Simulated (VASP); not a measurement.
# BaFeO3 (Pm-3m) in VASP: single point with PBEsol

Aim: the single point of BaFeO3 with PBEsol.

All numbers are computed with VASP 6.6.1; they aren't measurements. Logs are shortened: lines on timing, memory, paths and dates and some standing lists are left out, and cuts for length are marked.

## (1) The cell of the first run

Symmetry: Pm-3m, No. 221, cubic system. The conventional cell has a = 4.020 Å, b = 4.020 Å, c = 4.020 Å, α = 90.00°, β = 90.00°, γ = 90.00°. Ba (site symmetry m-3m) has 12 O at 2.84 Å and 8 Fe at 3.48 Å within 3.7 Å. Fe (site symmetry m-3m) has 6 O at 2.01 Å within 2.7 Å. O (site symmetry 4/mmm) has 2 Fe at 2.01 Å within 2.7 Å.

## (2) Single point, PBEsol, collinear spin, ferromagnetic start

File INCAR:

```
PREC     = Accurate       # precision mode
ENCUT    = 600            # plane-wave cutoff, eV
EDIFF    = 1E-6           # SCF threshold, eV
ISMEAR   = 0              # smearing method
SIGMA    = 0.1            # smearing width, eV
LREAL    = False          # projectors in reciprocal space
LASPH    = True           # aspherical terms in the spheres
NELM     = 200            # most SCF steps
ALGO     = Normal         # electronic algorithm
ISIF     = 2              # what is computed and relaxed
LWAVE    = False          # write WAVECAR
LCHARG   = True           # write CHGCAR
ISPIN    = 2              # spin polarisation
MAGMOM   = 0 4 0 0 0      # initial moments
LORBIT   = 11             # projections on sites
LMAXMIX  = 4              # l up to which the mixer works
GGA      = PS             # functional
LELF     = True           # ELF
LVHAR    = True         
NBANDS   = 34             # bands
GGA_COMPAT= False
```

File KPOINTS:

```
Automatic mesh
0
Gamma
  10 10 10
```

File POSCAR:

```
BaFeO3
1.0
    4.0200000000      0.0000000000      0.0000000000
    0.0000000000      4.0200000000      0.0000000000
    0.0000000000      0.0000000000      4.0200000000
Ba Fe O
1 1 3
Direct
    0.0000000000      0.0000000000      0.0000000000
    0.5000000000      0.5000000000      0.5000000000
    0.5000000000      0.5000000000      0.0000000000
    0.0000000000      0.5000000000      0.5000000000
    0.5000000000      0.0000000000      0.5000000000
```

Potentials or basis: VASP PAW PBE potentials, release 64 (Ba_sv, Fe_sv, O).

The run is started by

```console
> cat potpaw_PBE.64/Ba_sv/POTCAR potpaw_PBE.64/Fe_sv/POTCAR potpaw_PBE.64/O/POTCAR > POTCAR
> mpirun -np 1 vasp_std > vasp.out
```

OUTCAR:

```text
PREC = Accurate
   ENCUT = 600
   EDIFF = 1E-6
   ISMEAR = 0
   LREAL = False
   LASPH = True
   NELM = 200
   ISIF = 2
   ISPIN = 2
   LORBIT = 11
   GGA = PS

 ion  position               nearest neighbor table
   1  0.000  0.000  0.000-   3 2.84   4 2.84   5 2.84   4 2.84   5 2.84   3 2.84   4 2.84   4 2.84
                             3 2.84   5 2.84   5 2.84   3 2.84   2 3.48   2 3.48   2 3.48   2 3.48
   2  0.500  0.500  0.500-   3 2.01   4 2.01   5 2.01   3 2.01   5 2.01   4 2.01   1 3.48   1 3.48
                             1 3.48   1 3.48   1 3.48   1 3.48   1 3.48   1 3.48
   3  0.500  0.500  0.000-   2 2.01   2 2.01   1 2.84   1 2.84   1 2.84   1 2.84
   4  0.000  0.500  0.500-   2 2.01   2 2.01   1 2.84   1 2.84   1 2.84   1 2.84
   5  0.500  0.000  0.500-   2 2.01   2 2.01   1 2.84   1 2.84   1 2.84   1 2.84

  LATTYP: Found a simple cubic cell.
 ALAT       =     4.0200000000

  Lattice vectors:

 A1 = (   4.0200000000,   0.0000000000,   0.0000000000)
 A2 = (   0.0000000000,   4.0200000000,   0.0000000000)
 A3 = (   0.0000000000,   0.0000000000,   4.0200000000)

Analysis of symmetry for initial positions (statically):
=====================================================================
 Subroutine PRICEL returns:
 Original cell was already a primitive cell.

 Routine SETGRP: Setting up the symmetry group for a
 simple cubic supercell.

 Subroutine GETGRP returns: Found 48 space group operations
 (whereof 48 operations were pure point group operations)
 out of a pool of 48 trial point group operations.

The static configuration has the point symmetry O_h .

Analysis of symmetry for dynamics (positions and initial velocities):
=====================================================================
 Subroutine PRICEL returns:
 Original cell was already a primitive cell.

 Routine SETGRP: Setting up the symmetry group for a
 simple cubic supercell.

 Subroutine GETGRP returns: Found 48 space group operations
 (whereof 48 operations were pure point group operations)
 out of a pool of 48 trial point group operations.

The dynamic configuration has the point symmetry O_h .

Analysis of structural, dynamic, and magnetic symmetry:
=====================================================================
 Subroutine PRICEL returns:
 Original cell was already a primitive cell.

 Routine SETGRP: Setting up the symmetry group for a
 simple cubic supercell.

 Subroutine GETGRP returns: Found 48 space group operations
 (whereof 48 operations were pure point group operations)
 out of a pool of 48 trial point group operations.

The overall configuration has the point symmetry O_h .

 Subroutine INISYM returns: Found 48 space group operations
 (whereof 48 operations are pure point group operations),
 and found     1 'primitive' translations

----------------------------------------------------------------------------------------

                                     Primitive cell

  volume of cell :      64.9648

  direct lattice vectors                    reciprocal lattice vectors
     4.020000000  0.000000000  0.000000000     0.248756219  0.000000000  0.000000000
     0.000000000  4.020000000  0.000000000     0.000000000  0.248756219  0.000000000
     0.000000000  0.000000000  4.020000000     0.000000000  0.000000000  0.248756219

  length of vectors
     4.020000000  4.020000000  4.020000000     0.248756219  0.248756219  0.248756219

  position of ions in fractional coordinates (direct lattice)
     0.000000000  0.000000000  0.000000000
     0.500000000  0.500000000  0.500000000
     0.500000000  0.500000000  0.000000000
     0.000000000  0.500000000  0.500000000
     0.500000000  0.000000000  0.500000000

  ion indices of the primitive-cell ions
   primitive index   ion index
                 1           1
                 2           2
                 3           3
                 4           4
                 5           5

[... 27 lines left out ...]
            Coordinates               Weight
  0.000000  0.000000  0.000000      1.000000
  0.100000  0.000000  0.000000      6.000000
  0.200000  0.000000  0.000000      6.000000
  0.300000  0.000000  0.000000      6.000000
  0.400000  0.000000  0.000000      6.000000
  0.500000  0.000000  0.000000      3.000000
[... 16 lines left out ...]
  0.200000  0.100000  0.100000     24.000000
  0.300000  0.100000  0.100000     24.000000
 [... further k-points ...]
   k-points           NKPTS =     56   k-points in BZ     NKDIM =     56   number of bands    NBANDS=     34
   number of dos      NEDOS =    301   number of ions     NIONS =      5
   total plane-waves  NPLWV =  32768
   dimension x,y,z NGX =    32 NGY =   32 NGZ =   32
   dimension x,y,z NGXF=    64 NGYF=   64 NGZF=   64
   ions per type =               1   1   3
   NGX,Y,Z   is equivalent  to a cutoff of  13.23, 13.23, 13.23 a.u.
   NGXF,Y,Z  is equivalent  to a cutoff of  26.47, 26.47, 26.47 a.u.
 SYSTEM =  unknown system
   PREC   = accura    normal or accurate (medium, high low for compatibility)
   ISTART =      0    job   : 0-new  1-cont  2-samecut
   ICHARG =      2    charge: 1-file 2-atom 10-const
   ISPIN  =      2    spin polarized calculation?
   LNONCOLLINEAR =      F non collinear calculations
   LSORBIT =      F    spin-orbit coupling
   LASPH  =      T    aspherical Exc in radial PAW
   ENCUT  =  600.0 eV  44.10 Ry    6.64 a.u.   8.03  8.03  8.03*2*pi/ulx,y,z
   NELM   =    200;   NELMIN=  2; NELMDL= -5     # of ELM steps
   EDIFF  = 0.1E-05   stopping-criterion for ELM
   LREAL  =      F    real-space projection
   EDIFFG = 0.1E-04   stopping-criterion for IOM
   NSW    =      0    number of steps for IOM
   IBRION =     -1    ionic relax: 0-MD 1-quasi-New 2-CG
   NFREE  =      0    steps in history (QN), initial steepest desc. (CG)
   ISIF   =      2    stress and relaxation
   ISYM   =      2    0-nonsym 1-usesym 2-fastsym
   POTIM  = 0.5000    time-step for ionic-motion
   TEBEG  =    0.0;   TEEND  =   0.0 temperature during run
   PSTRESS=    0.0 pullay stress
   NELECT =      44.0000    total number of electrons
   NUPDOWN=      -1.0000    fix difference up-down
   EMIN   =  10.00;   EMAX   =-10.00  energy-range for DOS
   EFERMI =   0.00;   METHOD = LEGACY
   ISMEAR =     0;   SIGMA  =   0.10  broadening in eV -4-tet -1-fermi 0-gaus
   EFERMI_NEDOS =   21; number of points for ismear=-14 and -15
   IALGO  =     38    algorithm
   IMIX   =      4    mixing-type and parameters
     AMIX     =   0.40;   BMIX     =  1.00
     AMIX_MAG =   1.60;   BMIX_MAG =  1.00
  volume/ion in A,a.u.               =      12.99        87.68
  Fermi-wavevector in a.u.,A,eV,Ry     =   1.437694  2.716847 28.122737  2.066963
  Thomas-Fermi vector in A             =   2.556743
   LORBIT       =     11    0 simple, 1 ext, 2 COOP (PROOUT), +10 PAW based schemes
   GGA     = PS    functional components
   LHFCALC =     F    Hartree Fock is set to
   AEXX    =    0.0000 exact exchange contribution
   IVDW    =     0    specifies the selected vdW correction
   LEPSILON=     F    determine dielectric tensor
   LRPA    =     F    only Hartree local field effects (RPA)
 spin polarized calculation
 Gauss-broadening in eV      SIGMA  =   0.10
  energy-cutoff  :      600.00
  volume of cell :       64.96
 maximum number of plane-waves:      2224
   NGX = 17   NGY = 17   NGZ = 17

 number of electron      44.0000026 magnetization       3.6736097

 Free energy of the ion-electron system (eV)
  ---------------------------------------------------
  ext. energy  EPLUGINS =         0.00000000
  ---------------------------------------------------
  free energy    TOTEN  =       -36.51048944 eV

  energy without entropy =      -36.50268058  energy(sigma->0) =      -36.50658501

 E-fermi :   3.8208     XC(G=0): -11.4472

 val. band max:        3.8204519487   @ k =   0.1000   0.1000   0.1000
 cond. band min:       3.8547029018   @ k =   0.1000   0.1000   0.0000
 fundamental gap:      0.0342509530
 Fermi energy:         3.8207771156

 spin component 1

 k-point     1 :       0.0000    0.0000    0.0000
  band No.  band energies     occupation
      1     -86.0122      1.00000
      2     -52.1041      1.00000
      3     -52.1041      1.00000
      4     -52.1041      1.00000
      5     -21.2577      1.00000
      6     -13.8603      1.00000
[... 877 lines left out ...]
     33      18.1507      0.00000
     34      18.5596      0.00000

 [... further k-points ...]

 spin component 2

 k-point     1 :       0.0000    0.0000    0.0000
  band No.  band energies     occupation
      1     -82.4281      1.00000
      2     -48.6100      1.00000
      3     -48.6100      1.00000
      4     -48.6100      1.00000
      5     -21.2408      1.00000
      6     -13.5790      1.00000
[... 877 lines left out ...]
     33      18.5326      0.00000
     34      18.9807      0.00000

 [... further k-points ...]

------------------------ aborting loop because EDIFF is reached ----------------------------------------

  FORCE on cell =-STRESS in cart. coord.  units (eV):
  Direction    XX          YY          ZZ          XY          YZ          ZX
  --------------------------------------------------------------------------------------
  -------------------------------------------------------------------------------------
  Total       -4.9819222     -4.9819222     -4.9819222      0.0000000      0.0000000      0.0000000
  in kB     -122.8653346   -122.8653346   -122.8653346      0.0000000      0.0000000      0.0000000
  external PRESSURE =    -122.8653346 kB  Pullay stress =       0.0000000 kB

 VOLUME and BASIS-vectors are now :
 -----------------------------------------------------------------------------
  energy-cutoff  :      600.00
  volume of cell :       64.96
      direct lattice vectors                 reciprocal lattice vectors
     4.020000000  0.000000000  0.000000000     0.248756219  0.000000000  0.000000000
     0.000000000  4.020000000  0.000000000     0.000000000  0.248756219  0.000000000
     0.000000000  0.000000000  4.020000000     0.000000000  0.000000000  0.248756219

 POSITION                                       TOTAL-FORCE (eV/Angst)
 -----------------------------------------------------------------------------------
      0.00000      0.00000      0.00000         0.000000      0.000000      0.000000
      2.01000      2.01000      2.01000         0.000000      0.000000      0.000000
      2.01000      2.01000      0.00000         0.000000      0.000000      0.000000
      0.00000      2.01000      2.01000         0.000000      0.000000      0.000000
      2.01000      0.00000      2.01000         0.000000      0.000000      0.000000
 -----------------------------------------------------------------------------------
    total drift:                                0.000000     -0.000000     -0.000000

  FREE ENERGIE OF THE ION-ELECTRON SYSTEM (eV)
  ---------------------------------------------------
  free  energy   TOTEN  =       -36.5104894374 eV

  energy  without entropy=      -36.5026805750  energy(sigma->0) =      -36.50658501

 total charge

# of ion       s       p       d       tot
------------------------------------------
    1        2.001   5.627   0.311   7.939
    2        2.137   6.032   5.267  13.436
    3        1.559   3.357   0.000   4.916
    4        1.559   3.357   0.000   4.916
    5        1.559   3.357   0.000   4.916
--------------------------------------------------
tot          8.813  21.730   5.579  36.122

 magnetization (x)

# of ion       s       p       d       tot
------------------------------------------
    1        0.001   0.009   0.006   0.016
    2        0.013   0.009   2.929   2.951
    3        0.010   0.142   0.000   0.152
    4        0.010   0.142   0.000   0.152
    5        0.010   0.142   0.000   0.152
--------------------------------------------------
tot          0.044   0.444   2.934   3.423
```

Run time: 1.7 min. Hardware: 1 thread of Intel Xeon 6975P-C (Granite Rapids), shared host; peak memory 0.38 GiB.

Results:

```yaml
Free_energy: -36.5105 eV
Pressure: -12.3 GPa
Net_moment: 3.67 μB per cell
Site_moments: Ba +0.02; Fe +2.95; O +0.15 μB
Valence_electrons_inside_the_program's_atomic_spheres: Ba 7.94; Fe 13.44; O 4.92
```

Caveat: the cell stands under tension; the PAW data sets were made with another functional, which shifts forces and pressure a little; spin-orbit coupling is left out, which moves the levels of the heavy elements; a cell with one magnetic atom can't hold antiferromagnetic order, which such compounds often take; semilocal functionals often make such compounds metallic where correlation or magnetic order opens a gap, which also shifts bond lengths. With open d or f shells a metallic result of PBEsol can be an artefact of self-interaction; +U or a hybrid may open a gap.
